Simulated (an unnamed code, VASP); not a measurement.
## NdN: VASP beside the unnamed code

One calculation is typed for both programs; each brings its own data sets and cutoff. How far apart do they land? The cell is taken from a series of VASP runs on this material, whose earlier steps may have relaxed, scaled or displaced it; both programs get it as it stands.

Method: plane waves, with VASP 6.6.1 beside it; band structure at HSE06 and band structure at PBE0, in the unnamed code.

In doubt: where a d or f shell is part filled, a hybrid can land on a higher state, so the values of those runs are not to be relied on; a part-filled 4f shell, where there is one, can sit in one of many states, so energies may not be the lowest and differences between runs may mislead; derivatives with an open 4f shell can jump between states, which bears on forces and vibrations.

## (1) Starting point

Symmetry: Fm-3m, No. 225, cubic system. Conventional cell: a = 5.132 Å, b = 5.132 Å, c = 5.132 Å, α = 90.00°, β = 90.00°, γ = 90.00°. Nearest to Nd lie 6 N at 2.57 Å. N has 6 Nd at 2.57 Å nearest. Farther neighbours and most contacts between anions are not listed.

## (2) VASP: band structure, HSE06

With cell and atoms fixed, the geometry can't cause a difference; cores, projectors, grids and the points listed under the comparison can.

Lines of VASP's logs that name or quote its potential files are left out.

The run reads the wave functions of an earlier VASP run, which isn't shown here.

INCAR reads:

```
SYSTEM = NdN
PREC = Accurate
ENCUT = 460
EDIFF = 1E-06
NELM = 100
ISMEAR = 0
SIGMA = 0.03
LREAL = .FALSE.
ALGO = Normal
LHFCALC = .TRUE.
AEXX = 0.25
GGA = PE
HFSCREEN = 0.2
LASPH = .TRUE.
NBANDS = 16
ISPIN = 2
MAGMOM = 3 0
LMAXMIX = 6
PRECFOCK = Fast
LORBIT = 11
LWAVE = .FALSE.
LCHARG = .FALSE.
KPAR = 4
```

POSCAR reads:

```
NdN
1.0
    0.0000000000      2.5660000000      2.5660000000
    2.5660000000      0.0000000000      2.5660000000
    2.5660000000      2.5660000000      0.0000000000
Nd N
1 1
Direct
    0.5000000000      0.5000000000      0.5000000000
    0.0000000000      0.0000000000      0.0000000000
```

KPOINTS reads:

```
Automatic mesh
0
Gamma
5 5 5
0 0 0
```

KPOINTS_OPT reads:

```
Line mode
10
Line-mode
Reciprocal
  0.00000000   0.00000000   0.00000000 GAMMA
  0.50000000   0.00000000   0.50000000 X

  0.50000000   0.00000000   0.50000000 X
  0.50000000   0.25000000   0.75000000 W

  0.50000000   0.25000000   0.75000000 W
  0.37500000   0.37500000   0.75000000 K

  0.37500000   0.37500000   0.75000000 K
  0.00000000   0.00000000   0.00000000 GAMMA

  0.00000000   0.00000000   0.00000000 GAMMA
  0.50000000   0.50000000   0.50000000 L

  0.50000000   0.50000000   0.50000000 L
  0.62500000   0.25000000   0.62500000 U

  0.62500000   0.25000000   0.62500000 U
  0.50000000   0.25000000   0.75000000 W

  0.50000000   0.25000000   0.75000000 W
  0.50000000   0.50000000   0.50000000 L

  0.50000000   0.50000000   0.50000000 L
  0.37500000   0.37500000   0.75000000 K

  0.62500000   0.25000000   0.62500000 U
  0.50000000   0.00000000   0.50000000 X
```

PAW data sets: Nd and N (PBE family, release 64).

Run with:

```
> mpirun -np 4 vasp_std
```

Numbers of over 12 decimals in the logs are rounded to 6 here.

The log of the run:

```text
[banner, memory and clock lines left out]
running    4 mpi-ranks, on    1 nodes
 distrk:  each k-point on    1 cores,    4 groups
 distr:  one band on    1 cores,    1 groups

 POSCAR found type information on POSCAR NdN
 POSCAR found :  2 types and       2 ions
 LDA part: xc-table for (Slater+PW92), standard interpolation
 found WAVECAR, reading the header
 POSCAR, INCAR and KPOINTS ok, starting setup
 FFT: planning ... GRIDC
 FFT: planning ... GRID_SOFT
 FFT: planning ... GRID
 reading WAVECAR
 the WAVECAR file was read successfully
 initial charge from wavefunction
 entering main loop
       N       E                     dE             d eps       ncg     rms          rms(c)
DAV:   1    -0.240053159022E+02   -0.24005E+02   -0.11456E+01  1040   0.537E+01    0.911E+00
DAV:   2    -0.263466612086E+02   -0.23413E+01   -0.24883E+00  1128   0.411E+01    0.560E+00
DAV:   3    -0.264687963948E+02   -0.12214E+00   -0.21592E-01  1072   0.542E+00    0.309E+00
DAV:   4    -0.264801580372E+02   -0.11362E-01   -0.33173E-02  1120   0.436E+00    0.159E+00
DAV:   5    -0.264902784191E+02   -0.10120E-01   -0.12285E-02  1032   0.363E+00    0.139E+00
DAV:   6    -0.264921069425E+02   -0.18285E-02   -0.26122E-03  1136   0.137E+00    0.892E-01
DAV:   7    -0.264931784132E+02   -0.10715E-02   -0.77665E-04   984   0.509E-01    0.456E-01
DAV:   8    -0.264933990499E+02   -0.22064E-03   -0.16851E-04  1056   0.347E-01    0.229E-01
DAV:   9    -0.264935242232E+02   -0.12517E-03   -0.60817E-05   944   0.260E-01    0.140E-01
DAV:  10    -0.264935499754E+02   -0.25752E-04   -0.18179E-05   992   0.123E-01    0.875E-02
DAV:  11    -0.264935650884E+02   -0.15113E-04   -0.61206E-06   968   0.670E-02    0.480E-02
DAV:  12    -0.264935679382E+02   -0.28498E-05   -0.12536E-06   696   0.387E-02    0.294E-02
DAV:  13    -0.264935700234E+02   -0.20853E-05   -0.45087E-07   632   0.322E-02    0.175E-02
DAV:  14    -0.264935702360E+02   -0.21260E-06   -0.28289E-07   560   0.195E-02
   1 F= -.26493570E+02 E0= -.26493570E+02  d E =-.542051E-11  mag=     3.0000
 Start KPOINTS_OPT (optional k-point list driver)
k-point batch [1-10\100]
       N       E                     dE             ncg
DAV:   1     0.121054800280E+03   -0.34968E+04      752
DAV:   2    -0.114197851450E+04   -0.12630E+04      968
DAV:   3    -0.132610935983E+04   -0.18413E+03     1128
DAV:   4    -0.133781499537E+04   -0.11706E+02     1104
DAV:   5    -0.133969529312E+04   -0.18803E+01     1048
DAV:   6    -0.134001950675E+04   -0.32421E+00     1120
DAV:   7    -0.134005112777E+04   -0.31621E-01     1072
DAV:   8    -0.134005467063E+04   -0.35429E-02     1104
DAV:   9    -0.134005508198E+04   -0.41135E-03     1088
DAV:  10    -0.134005513510E+04   -0.53118E-04     1120
DAV:  11    -0.134005514209E+04   -0.69948E-05      968
DAV:  12    -0.134005514290E+04   -0.80943E-06      656
[...]
k-point batch [91-100\100]
       N       E                     dE             ncg
DAV:   1    -0.611324800601E+02   -0.71659E+04      784
DAV:   2    -0.119207224894E+04   -0.11309E+04     1016
DAV:   3    -0.135071090823E+04   -0.15864E+03     1120
DAV:   4    -0.136303688881E+04   -0.12326E+02     1008
DAV:   5    -0.136532883477E+04   -0.22919E+01     1080
DAV:   6    -0.136557990802E+04   -0.25107E+00     1008
DAV:   7    -0.136560609726E+04   -0.26189E-01     1080
DAV:   8    -0.136560887071E+04   -0.27734E-02     1024
DAV:   9    -0.136560920854E+04   -0.33783E-03     1032
DAV:  10    -0.136560924841E+04   -0.39874E-04      920
DAV:  11    -0.136560925363E+04   -0.52144E-05      824
DAV:  12    -0.136560925417E+04   -0.54375E-06      504
```

Parts of OUTCAR (step 2):

```text
ion  position               nearest neighbor table
   1  0.500  0.500  0.500-   2 2.57   2 2.57   2 2.57   2 2.57   2 2.57   2 2.57
   2  0.000  0.000  0.000-   1 2.57   1 2.57   1 2.57   1 2.57   1 2.57   1 2.57

  LATTYP: Found a face centered cubic cell.
 ALAT       =     5.1320000000

 Subroutine GETGRP returns: Found 48 space group operations
 (whereof 48 operations were pure point group operations)

The static configuration has the point symmetry O_h .

 Found     10 irreducible k-points:

   k-points           NKPTS =     10   k-points in BZ     NKDIM =    125   number of bands    NBANDS=     16

   dimension x,y,z NGX =    28 NGY =   28 NGZ =   28
   dimension x,y,z NGXF=    56 NGYF=   56 NGZF=   56

   ENCUT  =  460.0 eV  33.81 Ry    5.81 a.u.   6.35  6.35  6.35*2*pi/ulx,y,z

   NELECT =      19.0000    total number of electrons

 k-points in reciprocal lattice and weights: Automatic mesh
   0.00000000  0.00000000  0.00000000       0.008
   0.20000000  0.00000000  0.00000000       0.064
   0.40000000  0.00000000  0.00000000       0.064
   0.20000000  0.20000000  0.00000000       0.048
   0.40000000  0.20000000  0.00000000       0.192
  -0.40000000  0.20000000  0.00000000       0.192
  -0.20000000  0.20000000  0.00000000       0.096
   0.40000000  0.40000000  0.00000000       0.048
  -0.40000000  0.40000000  0.00000000       0.096
  -0.40000000  0.40000000  0.20000000       0.192

  exchange ACFDT corr.  =         0.00000000  see jH, gK, PRB 81, 115126

 average (electrostatic) potential at core
       1 -50.3709       2 -56.4254

 E-fermi :   4.6542

 spin component 1
 k-point     1 :       0.0000    0.0000    0.0000
  band No.  band energies     occupation
    ...
      7       2.4592      1.00000
      8       2.4594      1.00000
      9       4.0559      1.00000
     10       4.0559      1.00000
     11       4.0559      1.00000
     12       8.3153      0.00000
     13       8.4404      0.00000
     14       9.4316      0.00000
     15       9.4316      0.00000
     16       9.4322      0.00000

 k-point     2 :       0.2000    0.0000    0.0000
  band No.  band energies     occupation
    ...
      7       2.3668      1.00000
      8       2.4614      1.00000
      9       2.6474      1.00000
     10       3.2773      1.00000
     11       3.2774      1.00000
     12       7.6935      0.00000
     13       8.6552      0.00000
     14       8.6554      0.00000
     15       8.9087      0.00000
     16       9.8872      0.00000

 k-point     3 :       0.4000    0.0000    0.0000
  band No.  band energies     occupation
    ...
      7       2.2486      1.00000
      8       2.2487      1.00000
      9       2.3216      1.00000
     10       2.3216      1.00000
     11       2.4643      1.00000
     12       8.1093      0.00000
     13       8.5623      0.00000
     14       8.5626      0.00000
     15       9.0292      0.00000
     16      10.8125      0.00000

 k-point     4 :       0.2000    0.2000    0.0000
  band No.  band energies     occupation
    ...
      7       2.3346      1.00000
      8       2.3346      1.00000
      9       2.3743      1.00000
     10       3.9993      1.00000
     11       3.9993      1.00000
     12       6.6961      0.00000
     13       8.6447      0.00000
     14       8.8608      0.00000
     15       8.8608      0.00000
     16       9.0666      0.00000

 k-point     5 :       0.4000    0.2000    0.0000
  band No.  band energies     occupation
    ...
      7       2.1881      1.00000
      8       2.2633      1.00000
      9       2.3031      1.00000
     10       3.1716      1.00000
     11       3.5296      1.00000
     12       7.1049      0.00000
     13       8.4914      0.00000
     14       8.6721      0.00000
     15       8.9703      0.00000
     16       9.2820      0.00000

 k-point     6 :      -0.4000    0.2000    0.0000
  band No.  band energies     occupation
    ...
      7       2.0117      1.00000
      8       2.2637      1.00000
      9       2.3756      1.00000
     10       2.9471      1.00000
     11       3.0145      1.00000
     12       8.1439      0.00000
     13       8.3871      0.00000
     14       8.5681      0.00000
     15       9.1135      0.00000
     16      10.3683      0.00000

  energy-cutoff  :      460.00
  volume of cell :       33.79
      direct lattice vectors                 reciprocal lattice vectors
     0.000000000  2.566000000  2.566000000    -0.194855807  0.194855807  0.194855807
     2.566000000  0.000000000  2.566000000     0.194855807 -0.194855807  0.194855807
     2.566000000  2.566000000  0.000000000     0.194855807  0.194855807 -0.194855807

 POSITION                                       TOTAL-FORCE (eV/Angst)
 -----------------------------------------------------------------------------------
      2.56600      2.56600      2.56600         0.000000      0.000000      0.000000
      0.00000      0.00000      0.00000         0.000000      0.000000      0.000000
 -----------------------------------------------------------------------------------
    total drift:                               -0.000000     -0.000002      0.000004

  FREE ENERGIE OF THE ION-ELECTRON SYSTEM (eV)
  ---------------------------------------------------
  free  energy   TOTEN  =       -26.4935702360 eV

  energy  without entropy=      -26.4935702360  energy(sigma->0) =      -26.49357024

 total charge
# of ion       s       p       d       f       tot
--------------------------------------------------
    1        1.994   5.598   0.506   3.034  11.132
    2        1.254   2.369   0.000   0.000   3.623
--------------------------------------------------
tot          3.249   7.967   0.506   3.034  14.755

 magnetization (x)
# of ion       s       p       d       f       tot
--------------------------------------------------
    1       -0.014  -0.097   0.039   2.917   2.845
    2       -0.006  -0.066   0.000   0.000  -0.073
--------------------------------------------------
tot         -0.020  -0.163   0.039   2.917   2.772

[... 6 further parts left out ...]
```

The k-mesh is coarse for exact exchange; levels may shift by about 0.1 eV on a finer one.

[end of part 1 of 2]

[Lines on the potential files, build, host, timing and source positions are cut from VASP's logs without a mark.]

[Logs are printed without paths, hosts, clocks, repeated set-up lines and the standing remarks that a program may print on its own settings, such as how far it seeks lower states.]

[Hosts, paths, dates, database ids (printed as entryN), source tags and the programs' standing remarks are cut or masked in the printed files.]
